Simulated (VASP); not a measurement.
# Os4C in VASP: single point with PBEsol

Aim: the single point of Os4C with PBEsol.

All numbers are computed with VASP 6.6.1; they aren't measurements. Logs are shortened: lines on timing, memory, paths and dates and some standing lists are left out, and cuts for length are marked.

**1. The cell of the first run**

The cell holds a slab with vacuum, 5 atoms: a = 2.701 Å, b = 2.701 Å, c = 25.617 Å, α = 90.00°, β = 90.00°, γ = 120.00°.

**2. Single point, PBEsol**

The input, INCAR:

```
  ALGO = Normal
  DIPOL = 0.5 0.5 0.498
  EDIFF = 1E-6
  ENCUT = 520
  GGA = PS
  IDIPOL = 3
  ISIF = 2
  ISMEAR = 0
  LASPH = T
  LCHARG = T
  LDIPOL = T
  LELF = T
  LREAL = F
  LVACPOTAV = T
  LVHAR = T
  LWAVE = F
  NBANDS = 26
  NELM = 100
  PREC = Accurate
  SIGMA = 0.1
```

The input, KPOINTS:

```
k-points
0
Gamma
  12 12 1
```

The input, POSCAR:

```
Os4C
1.0
    2.7013757170      0.0000000000      0.0000000000
   -1.3506878585      2.3394599961      0.0000000000
    0.0000000000      0.0000000000     25.6169921102
Os C
4 1
Direct
    0.6666666667      0.3333333333      0.3318110090
    0.3333333333      0.6666666667      0.4179126102
    0.0000000000      0.0000000000      0.5048642366
    0.6666666667      0.3333333333      0.5874816957
    0.6666666667      0.6666666667      0.6497156337
```

Potentials or basis: VASP PAW PBE potentials, release 64 (Os, C).

The run is started by

```sh
$ cat potpaw_PBE.64/Os/POTCAR potpaw_PBE.64/C/POTCAR > POTCAR
$ mpirun -np 1 vasp_std > vasp.out
```

OUTCAR:

```text
EDIFF = 1E-6
   ENCUT = 520
   GGA = PS
   ISIF = 2
   ISMEAR = 0
   LASPH = T
   LREAL = F
   NELM = 100
   PREC = Accurate

 ion  position               nearest neighbor table
   1  0.667  0.333  0.332-   2 2.70   2 2.70   2 2.70
   2  0.333  0.667  0.418-   1 2.70   1 2.70   1 2.70   3 2.72   3 2.72   3 2.72
   3  0.000  0.000  0.505-   4 2.63   4 2.63   4 2.63   2 2.72   2 2.72   2 2.72
   4  0.667  0.333  0.587-   5 1.83   5 2.41   3 2.63   3 2.63   3 2.63
   5  0.667  0.667  0.650-   4 1.83   4 2.41

  LATTYP: Found a hexagonal cell.
 ALAT       =     2.7013757170
 C/A-ratio  =     9.4829430608

  Lattice vectors:

 A1 = (   2.7013757170,   0.0000000000,   0.0000000000)
 A2 = (  -1.3506878585,   2.3394599961,   0.0000000000)
 A3 = (   0.0000000000,   0.0000000000,  25.6169921102)

Analysis of symmetry for initial positions (statically):
=====================================================================
 Subroutine PRICEL returns:
 Original cell was already a primitive cell.

 Routine SETGRP: Setting up the symmetry group for a
 hexagonal supercell.

 Subroutine GETGRP returns: Found  1 space group operations
 (whereof  1 operations were pure point group operations)
 out of a pool of 24 trial point group operations.

The static configuration has the point symmetry C_1 .

Analysis of symmetry for dynamics (positions and initial velocities):
=====================================================================
 Subroutine PRICEL returns:
 Original cell was already a primitive cell.

 Routine SETGRP: Setting up the symmetry group for a
 hexagonal supercell.

 Subroutine GETGRP returns: Found  1 space group operations
 (whereof  1 operations were pure point group operations)
 out of a pool of 24 trial point group operations.

The dynamic configuration has the point symmetry C_1 .

 Subroutine INISYM returns: Found  1 space group operations
 (whereof  1 operations are pure point group operations),
 and found     1 'primitive' translations

----------------------------------------------------------------------------------------

                                     Primitive cell

  volume of cell :     161.8933

  direct lattice vectors                    reciprocal lattice vectors
     2.701375717  0.000000000  0.000000000     0.370181754  0.213724535  0.000000000
    -1.350687858  2.339459996  0.000000000     0.000000000  0.427449070  0.000000000
     0.000000000  0.000000000 25.616992110     0.000000000  0.000000000  0.039036589

  length of vectors
     2.701375717  2.701375717 25.616992110     0.427449070  0.427449070  0.039036589

  position of ions in fractional coordinates (direct lattice)
     0.666666667  0.333333333  0.331811009
     0.333333333  0.666666667  0.417912610
     0.000000000  0.000000000  0.504864237
     0.666666667  0.333333333  0.587481696
     0.666666667  0.666666667  0.649715634

  ion indices of the primitive-cell ions
   primitive index   ion index
                 1           1
                 2           2
                 3           3
                 4           4
                 5           5

----------------------------------------------------------------------------------------

 KPOINTS: k-points

Automatic generation of k-mesh.
 Grid dimensions read from file:
 generate k-points for:   12   12    1

 Generating k-lattice:

  Cartesian coordinates                     Fractional coordinates (reciprocal lattice)
     0.030848479  0.017810378  0.000000000     0.083333333  0.000000000  0.000000000
     0.000000000  0.035620756  0.000000000     0.000000000  0.083333333  0.000000000
     0.000000000  0.000000000  0.039036589     0.000000000  0.000000000  1.000000000

  Length of vectors
     0.035620756  0.035620756  0.039036589

  Shift w.r.t. Gamma in fractional coordinates (k-lattice)
     0.000000000  0.000000000  0.000000000

 Subroutine IBZKPT returns following result:
 ===========================================

 Found     74 irreducible k-points:

 Following reciprocal coordinates:
            Coordinates               Weight
  0.000000  0.000000  0.000000      1.000000
  0.083333  0.000000  0.000000      2.000000
  0.000000  0.083333  0.000000      2.000000
 -0.083333  0.083333  0.000000      2.000000
  0.166667 -0.000000  0.000000      2.000000
  0.000000  0.166667  0.000000      2.000000
[... 16 lines left out ...]
  0.166667  0.083333  0.000000      2.000000
 -0.083333  0.250000  0.000000      2.000000
 [... further k-points ...]
   k-points           NKPTS =     74   k-points in BZ     NKDIM =     74   number of bands    NBANDS=     26
   number of dos      NEDOS =    301   number of ions     NIONS =      5
   total plane-waves  NPLWV =  76800
   dimension x,y,z NGX =    20 NGY =   20 NGZ =  192
   dimension x,y,z NGXF=    40 NGYF=   40 NGZF=  384
   ions per type =               4   1
   NGX,Y,Z   is equivalent  to a cutoff of  12.31, 12.31, 12.46 a.u.
   NGXF,Y,Z  is equivalent  to a cutoff of  24.62, 24.62, 24.92 a.u.
 SYSTEM =  unknown system
   PREC   = accura    normal or accurate (medium, high low for compatibility)
   ISTART =      0    job   : 0-new  1-cont  2-samecut
   ICHARG =      2    charge: 1-file 2-atom 10-const
   ISPIN  =      1    spin polarized calculation?
   LNONCOLLINEAR =      F non collinear calculations
   LSORBIT =      F    spin-orbit coupling
   LASPH  =      T    aspherical Exc in radial PAW
   ENCUT  =  520.0 eV  38.22 Ry    6.18 a.u.   5.02  5.02 47.63*2*pi/ulx,y,z
   NELM   =    100;   NELMIN=  2; NELMDL= -5     # of ELM steps
   EDIFF  = 0.1E-05   stopping-criterion for ELM
   LREAL  =      F    real-space projection
   EDIFFG = 0.1E-04   stopping-criterion for IOM
   NSW    =      0    number of steps for IOM
   IBRION =     -1    ionic relax: 0-MD 1-quasi-New 2-CG
   NFREE  =      0    steps in history (QN), initial steepest desc. (CG)
   ISIF   =      2    stress and relaxation
   ISYM   =      2    0-nonsym 1-usesym 2-fastsym
   POTIM  = 0.5000    time-step for ionic-motion
   TEBEG  =    0.0;   TEEND  =   0.0 temperature during run
   PSTRESS=    0.0 pullay stress
   NELECT =      36.0000    total number of electrons
   NUPDOWN=      -1.0000    fix difference up-down
   EMIN   =  10.00;   EMAX   =-10.00  energy-range for DOS
   EFERMI =   0.00;   METHOD = LEGACY
   ISMEAR =     0;   SIGMA  =   0.10  broadening in eV -4-tet -1-fermi 0-gaus
   EFERMI_NEDOS =   21; number of points for ismear=-14 and -15
   IALGO  =     38    algorithm
   IMIX   =      4    mixing-type and parameters
     AMIX     =   0.40;   BMIX     =  1.00
     AMIX_MAG =   1.60;   BMIX_MAG =  1.00
  volume/ion in A,a.u.               =      32.38       218.50
  Fermi-wavevector in a.u.,A,eV,Ry     =   0.991820  1.874268 13.384138  0.983706
  Thomas-Fermi vector in A             =   2.123588
   LORBIT       =      0    0 simple, 1 ext, 2 COOP (PROOUT), +10 PAW based schemes
   GGA     = PS    functional components
   LHFCALC =     F    Hartree Fock is set to
   AEXX    =    0.0000 exact exchange contribution
   IVDW    =     0    specifies the selected vdW correction
   LEPSILON=     F    determine dielectric tensor
   LRPA    =     F    only Hartree local field effects (RPA)
 non-spin polarized calculation
 Gauss-broadening in eV      SIGMA  =   0.10
  energy-cutoff  :      520.00
  volume of cell :      161.89
 maximum number of plane-waves:      4405
   NGX =  9   NGY =  9   NGZ = 95

 dipolmoment           0.000000      0.000000     -0.263167 electrons x Angstroem

 number of electron      36.0000002 magnetization

 dipolmoment           0.000000      0.000000      0.051406 electrons x Angstroem

 Free energy of the ion-electron system (eV)
  ---------------------------------------------------
  ext. energy  EPLUGINS =         0.00000000
  ---------------------------------------------------
  free energy    TOTEN  =       -52.48518840 eV

  energy without entropy =      -52.46480394  energy(sigma->0) =      -52.47499617

 E-fermi :  -0.2647     XC(G=0):  -6.1937

 val. band max:       -0.2740940414   @ k =   0.0000   0.0000   0.0000
 cond. band min:      -0.2602241675   @ k =  -0.0833   0.3333   0.0000
 fundamental gap:      0.0138698739
 Fermi energy:        -0.2646840181

 k-point     1 :       0.0000    0.0000    0.0000
  band No.  band energies     occupation
      1     -13.2728      2.00000
      2     -10.4744      2.00000
      3      -8.9461      2.00000
      4      -8.2711      2.00000
      5      -7.8600      2.00000
      6      -4.0895      2.00000
[... 18 lines left out ...]
     25       1.6279      0.00000
     26       1.6459      0.00000

 k-point     2 :       0.0833    0.0000    0.0000
  band No.  band energies     occupation
      1     -13.1103      2.00000
      2     -10.2086      2.00000
      3      -8.6901      2.00000
      4      -8.0246      2.00000
      5      -7.5711      2.00000
      6      -4.3500      2.00000
[... 18 lines left out ...]
     25       1.6722      0.00000
     26       2.4012      0.00000

 k-point     3 :       0.0000    0.0833    0.0000
  band No.  band energies     occupation
      1     -13.1017      2.00000
      2     -10.2143      2.00000
      3      -8.7005      2.00000
      4      -8.0186      2.00000
      5      -7.5716      2.00000
      6      -4.2562      2.00000
[... 18 lines left out ...]
     25       1.6530      0.00000
     26       2.5136      0.00000

 k-point     4 :      -0.0833    0.0833    0.0000
  band No.  band energies     occupation
      1     -13.1014      2.00000
      2     -10.2153      2.00000
      3      -8.6999      2.00000
      4      -8.0184      2.00000
      5      -7.5712      2.00000
      6      -4.3572      2.00000
[... 18 lines left out ...]
     25       1.6668      0.00000
     26       2.4792      0.00000

 k-point     5 :       0.1667   -0.0000    0.0000
  band No.  band energies     occupation
      1     -12.6653      2.00000
      2      -9.4815      2.00000
      3      -8.0376      2.00000
      4      -7.3964      2.00000
      5      -6.8267      2.00000
      6      -4.9544      2.00000
[... 18 lines left out ...]
     25       1.7959      0.00000
     26       3.1003      0.00000

 k-point     6 :       0.0000    0.1667    0.0000
  band No.  band energies     occupation
      1     -12.6383      2.00000
      2      -9.5078      2.00000
      3      -8.0881      2.00000
      4      -7.3506      2.00000
      5      -6.8277      2.00000
      6      -4.8971      2.00000
[... 427 lines left out ...]
 k-point    21 :      -0.0833    0.1667    0.0000
  band No.  band energies     occupation
      1     -12.7810      2.00000
      2      -9.7345      2.00000
      3      -8.2662      2.00000
      4      -7.5395      2.00000
      5      -7.0429      2.00000
      6      -4.6923      2.00000
[... 18 lines left out ...]
     25       2.0110      0.00000
     26       3.2908      0.00000

 k-point    22 :      -0.1667    0.0833    0.0000
  band No.  band energies     occupation
      1     -12.7961      2.00000
      2      -9.7165      2.00000
      3      -8.2365      2.00000
      4      -7.5576      2.00000
      5      -7.0415      2.00000
      6      -4.7988      2.00000
[... 18 lines left out ...]
     25       2.0084      0.00000
     26       3.0920      0.00000

 k-point    23 :       0.1667    0.0833    0.0000
  band No.  band energies     occupation
      1     -12.2595      2.00000
      2      -8.8495      2.00000
      3      -7.5390      2.00000
      4      -6.8903      2.00000
      5      -6.2431      2.00000
      6      -5.3630      2.00000
[... 18 lines left out ...]
     25       2.2545      0.00000
     26       2.9965      0.00000

 k-point    24 :      -0.0833    0.2500    0.0000
  band No.  band energies     occupation
      1     -12.2441      2.00000
      2      -8.9072      2.00000
      3      -7.6340      2.00000
      4      -6.7921      2.00000
      5      -6.2371      2.00000
      6      -5.3447      2.00000
[... 18 lines left out ...]
     25       2.4466      0.00000
     26       3.2185      0.00000

 [... further k-points ...]
[... 5 lines left out ...]
  --------------------------------------------------------------------------------------
  -------------------------------------------------------------------------------------
  Total        1.4019305      0.4564361      1.7510090     -0.4259097      1.5605498     -1.2585088
  in kB       13.8742112      4.5171217     17.3288690     -4.2150174     15.4439885    -12.4548378
  external PRESSURE =      11.9067340 kB  Pullay stress =       0.0000000 kB

 VOLUME and BASIS-vectors are now :
 -----------------------------------------------------------------------------
  energy-cutoff  :      520.00
  volume of cell :      161.89
      direct lattice vectors                 reciprocal lattice vectors
     2.701375717  0.000000000  0.000000000     0.370181754  0.213724535  0.000000000
    -1.350687858  2.339459996  0.000000000     0.000000000  0.427449070  0.000000000
     0.000000000  0.000000000 25.616992110     0.000000000  0.000000000  0.039036589

 POSITION                                       TOTAL-FORCE (eV/Angst)
 -----------------------------------------------------------------------------------
      1.35069      0.77982      8.50000        -0.037041      0.008997      1.144756
     -0.00000      1.55964     10.70566        -0.047176      0.102774     -0.963018
      0.00000      0.00000     12.93310         0.493760     -0.399148     -2.143656
      1.35069      0.77982     15.04951         0.004748     -0.477720      1.600079
      0.90046      1.55964     16.64376        -0.414291      0.765097      0.361840
 -----------------------------------------------------------------------------------
    total drift:                                0.000051      0.000196     -0.002378

  FREE ENERGIE OF THE ION-ELECTRON SYSTEM (eV)
  ---------------------------------------------------
  free  energy   TOTEN  =       -52.4851884004 eV

  energy  without entropy=      -52.4648039360  energy(sigma->0) =      -52.47499617

 vacuum level on the upper side and lower side of the slab         6.677         5.200
```

Run time: 11 min. Hardware: 1 thread of Intel Xeon 8259CL, shared host; peak memory 0.44 GiB.

Results:

```
Free energy            : -52.4852 eV
Largest force          : 2.236 eV/Å
Band gap on the k mesh : zero (bands 18 and 19 overlap by 2.94 eV)
```

Forces in eV/Å, atoms in the order of the input:
```
Os  -0.037  0.009  1.145
Os  -0.047  0.103 -0.963
Os   0.494 -0.399 -2.144
Os   0.005 -0.478  1.600
C   -0.414  0.765  0.362
```

Levels at points of the mesh, in eV from the Fermi level:
```
           k point  band 16  band 17  band 18  band 19  band 20  band 21
(0.00, 0.00, 0.00)    -2.23    -1.68    -0.53    -0.28    -0.07    -0.01
(0.50, 0.00, 0.00)     0.48     1.26     1.77     2.15     2.32     2.45
(0.00, 0.50, 0.00)     0.32     0.75     1.60     2.16     2.49     2.60
(0.50, 0.50, 0.00)     0.02     0.84     1.54     2.23     2.30     2.50
```

Caveat: the PAW data sets were made with another functional, which shifts forces and pressure a little; spin-orbit coupling is left out, which moves the levels of the heavy elements.
